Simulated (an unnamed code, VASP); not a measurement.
# MoCl2 (Cmce) in two plane-wave programs, part 2 of 2

Wanted: the spread between two codes on one cell, functional and k mesh. Of the first pair: The structure shown is the start of the unnamed-code relaxation below; VASP solves that cell, so the two are compared at the walk's first step.

VASP 6.6.1 and the unnamed code.

So far: Starting point; the unnamed code: relaxation, PBEsol; VASP: single point, PBEsol, start cell, pair 1.

**4. Differences**

Known differences besides the potentials themselves: the cutoff is 420 eV in the unnamed code and 400 eV in VASP (PREC = Accurate, projectors in real space); the unnamed code makes its cores anew for this functional, VASP keeps those of its PBE data sets. Total energies have different zeros and are not compared.

Forces on 10 of the 36 atoms, those with the largest forces and the largest differences (eV/Å; atoms numbered as in POSCAR):

| atom | unnamed code x, y, z | VASP x, y, z |
| --- | --- | --- |
| Mo1 | 0.087, 0.000, 0.000 | 0.126, 0.000, 0.000 |
| Mo6 | -0.087, 0.000, 0.000 | -0.126, 0.000, 0.000 |
| Mo12 | -0.087, 0.000, 0.000 | -0.126, 0.000, 0.000 |
| Cl13 | -0.320, -0.170, -0.434 | -0.306, -0.164, -0.416 |
| Cl17 | 0.320, -0.170, -0.434 | 0.306, -0.164, -0.416 |
| Cl19 | -0.320, 0.170, 0.434 | -0.306, 0.164, 0.416 |
| Cl24 | -0.320, -0.170, 0.434 | -0.306, -0.164, 0.416 |
| Cl29 | -0.320, 0.170, -0.434 | -0.306, 0.164, -0.416 |
| Cl30 | 0.320, 0.170, 0.434 | 0.306, 0.164, 0.416 |
| Cl35 | 0.320, 0.170, -0.434 | 0.306, 0.164, -0.416 |

The forces differ by 16 meV/Å r.m.s., which is 7.1 % of the r.m.s. force of 0.219 eV/Å (both taken over all components).

**5. The unnamed code: relaxation, PBEsol**

This run makes the geometry at which the two programs are then compared. The cell compared in this pair holds 963.25 Å³, against 951.06 Å³ for the pair before.

The structure compared here is the end of the unnamed-code relaxation.

This is the run of step 2 again, met here at its other cell.

**6. VASP: single point, PBEsol, relaxed cell, pair 2**

The same cell, functional, mesh and smearing now go to VASP, with its own data sets.

INCAR

```
SYSTEM = MoCl2
PREC = Accurate
ENCUT = 500
EDIFF = 1E-06
NELM = 120
ISMEAR = -1
SIGMA = 0.01
LREAL = Auto
ALGO = Normal
GGA = PS
NBANDS = 196
LASPH = .TRUE.
LORBIT = 11
LWAVE = .FALSE.
LCHARG = .FALSE.
ISIF = 2
GGA_COMPAT = .FALSE.
EFERMI = MIDGAP
KPAR = 4
```

POSCAR

```
MoCl2
1.0
    7.5125379299     -5.6620063249      0.0000000000
    7.5125379299      5.6620063249      0.0000000000
    0.0000000000      0.0000000000     11.3227438945
Mo Cl
12 24
Direct
    0.6226155515      0.6226155515      0.5000000000
    0.6462566704      0.3537433296      0.5688628079
    0.3537433296      0.6462566704      0.4311371921
    0.8537433296      0.1462566704      0.0688628079
    0.0688824564      0.9311175436      0.1462680343
    0.8773844485      0.8773844485      0.0000000000
    0.4311175436      0.5688824564      0.6462680343
    0.9311175436      0.0688824564      0.8537319657
    0.1462566704      0.8537433296      0.9311371921
    0.1226155515      0.1226155515      0.0000000000
    0.5688824564      0.4311175436      0.3537319657
    0.3773844485      0.3773844485      0.5000000000
    0.0412958308      0.1883304817      0.2037895928
    0.5889278221      0.1814247002      0.4264963436
    0.6814247002      0.0889278221      0.9264963436
    0.6498580836      0.3501419164      0.1498339809
    0.8116695183      0.9587041692      0.2037895928
    0.9110721779      0.3185752998      0.9264963436
    0.1883304817      0.0412958308      0.7962104072
    0.7198076139      0.7198076139      0.0000000000
    0.3501419164      0.6498580836      0.8501660191
    0.2198076139      0.2198076139      0.5000000000
    0.1498580836      0.8501419164      0.3501660191
    0.5412958308      0.6883304817      0.2962104072
    0.4110721779      0.8185752998      0.5735036564
    0.8185752998      0.4110721779      0.4264963436
    0.0889278221      0.6814247002      0.0735036564
    0.1814247002      0.5889278221      0.5735036564
    0.6883304817      0.5412958308      0.7037895928
    0.9587041692      0.8116695183      0.7962104072
    0.2801923861      0.2801923861      0.0000000000
    0.3185752998      0.9110721779      0.0735036564
    0.7801923861      0.7801923861      0.5000000000
    0.8501419164      0.1498580836      0.6498339809
    0.4587041692      0.3116695183      0.7037895928
    0.3116695183      0.4587041692      0.2962104072
```

KPOINTS

```
Automatic mesh
0
Gamma
3 3 3
0 0 0
```

PAW data sets: Mo_sv and Cl (PBE family, release 64).

Launch:

```bash
$ mpirun -np 4 vasp_std
```

Numbers of over 12 decimals in the logs are rounded to 6 here.

Output:

```text
[banner, memory and clock lines left out]
running    4 mpi-ranks, on    1 nodes
[...]
[... a notice as in an earlier step ...]

 LDA part: xc-table for (Slater+PW92), standard interpolation
 POSCAR, INCAR and KPOINTS ok, starting setup
[...]
entering main loop
       N       E                     dE             d eps       ncg     rms          rms(c)
DAV:   1     0.323251750997E+04    0.32325E+04   -0.18146E+05  3848   0.152E+03
DAV:   2     0.316161400569E+02   -0.32009E+04   -0.31010E+04  3980   0.375E+02
DAV:   3    -0.227271573660E+03   -0.25889E+03   -0.25573E+03  3616   0.961E+01
DAV:   4    -0.237034410856E+03   -0.97628E+01   -0.97417E+01  4000   0.184E+01
[...]
DAV:  16    -0.224580371235E+03   -0.80235E-05   -0.10003E-05  3304   0.108E-02    0.484E-03
DAV:  17    -0.224580372947E+03   -0.17120E-05   -0.12151E-06  2336   0.374E-03    0.193E-03
DAV:  18    -0.224580373043E+03   -0.95853E-07   -0.45175E-07  2232   0.170E-03
   1 F= -.22458037E+03 E0= -.22458037E+03  d E =0.000000E+00
```

OUTCAR, selected parts (step 6):

```text
  Total        0.3919635      0.3565626      0.3652294      0.0000000      0.0000000      0.0000000
  in kB        0.6519548      0.5930723      0.6074879      0.0000000      0.0000000      0.0000000
  external PRESSURE =       0.6175050 kB  Pullay stress =       0.0000000 kB

 POSITION                                       TOTAL-FORCE (eV/Angst)
 -----------------------------------------------------------------------------------
      9.35485      0.00000      5.66137         0.035080      0.000000     -0.000000
      7.51254     -1.65621      6.44109        -0.000000     -0.029223      0.014492
      7.51254      1.65621      4.88166        -0.000000      0.029223     -0.014492
      7.51254     -4.00579      0.77972        -0.000000      0.029223      0.014492
      7.51254      4.88198      1.65616        -0.000000     -0.013324      0.028772
     13.18277      0.00000      0.00000        -0.035080      0.000000     -0.000000
      7.51254      0.78003      7.31753        -0.000000      0.013324      0.028772
      7.51254     -4.88198      9.66659        -0.000000      0.013324     -0.028772
      7.51254      4.00579     10.54303        -0.000000     -0.029223     -0.014492
      1.84231      0.00000      0.00000         0.035080      0.000000     -0.000000
      7.51254     -0.78003      4.00522        -0.000000     -0.013324     -0.028772
      5.67023      0.00000      5.66137        -0.035080      0.000000     -0.000000
      1.72508      0.83251      2.30746         0.014551      0.006461      0.015423
      5.78730     -2.30729      4.82911        -0.013874     -0.018003     -0.002873
[...]
-----------------------------------------------------------------------------------
    total drift:                                0.000000      0.000000     -0.000000

  FREE ENERGIE OF THE ION-ELECTRON SYSTEM (eV)
  ---------------------------------------------------
  free  energy   TOTEN  =      -224.5803730431 eV

  energy  without entropy=     -224.5803730431  energy(sigma->0) =     -224.58037304

[... 1 part as in an earlier step ...]

[... 2 further parts left out ...]
[key lines of the parts left out:]
E-fermi :   3.3991
```

The run ends at a pressure of 0.06 GPa, with forces up to 0.035 eV/Å.

**7. Differences**

What differs besides the data sets and the points named for the pairs above, as far as they apply: the cutoff is 420 eV in the unnamed code and 500 eV in VASP (PREC = Accurate, projectors in real space); the unnamed code's pressure holds a Pulay correction, VASP's none. Total energies have different zeros and are not compared.

The two programs side by side:

| quantity | unnamed code | VASP | difference |
| --- | --- | --- | --- |
| pressure (GPa) | 0.00 | 0.06 | -0.06 |
| gap on the k mesh (eV) | 2.576 | 2.589 | -0.013 |

The largest component of a force difference here is 35 meV/Å. A gap on the mesh is an upper bound, since the band edges may lie between its points.

**8. Summary of results**

| Quantity | Value |
| --- | --- |
| r.m.s. force difference (single point, PBEsol, start cell, pair 1) | 7.1 % of the r.m.s. force |
| r.m.s. force difference (single point, PBEsol, relaxed cell, pair 2) | 14 meV/Å |

**Reading.** The r.m.s. force difference is 7.1 % of the r.m.s. force (single point, PBEsol, start cell, pair 1), beyond the 3 % picked in this series as the mark of a large difference. What causes the difference of the single point, PBEsol, start cell, pair 1 pair stays open here. What causes the difference of the single point, PBEsol, relaxed cell, pair 2 pair stays open here. How closely two codes agree says nothing of how well the functional describes the real material.

[Lines on the potential files, build, host, timing and source positions are cut from VASP's logs without a mark.]

[Logs are printed without paths, hosts, clocks, repeated set-up lines and the standing remarks that a program may print on its own settings, such as how far it seeks lower states.]

[Hosts, paths, dates, database ids (printed as entryN), source tags and the programs' standing remarks are cut or masked in the printed files.]

[VASP runs that did not converge can be left out without a line of their own.]
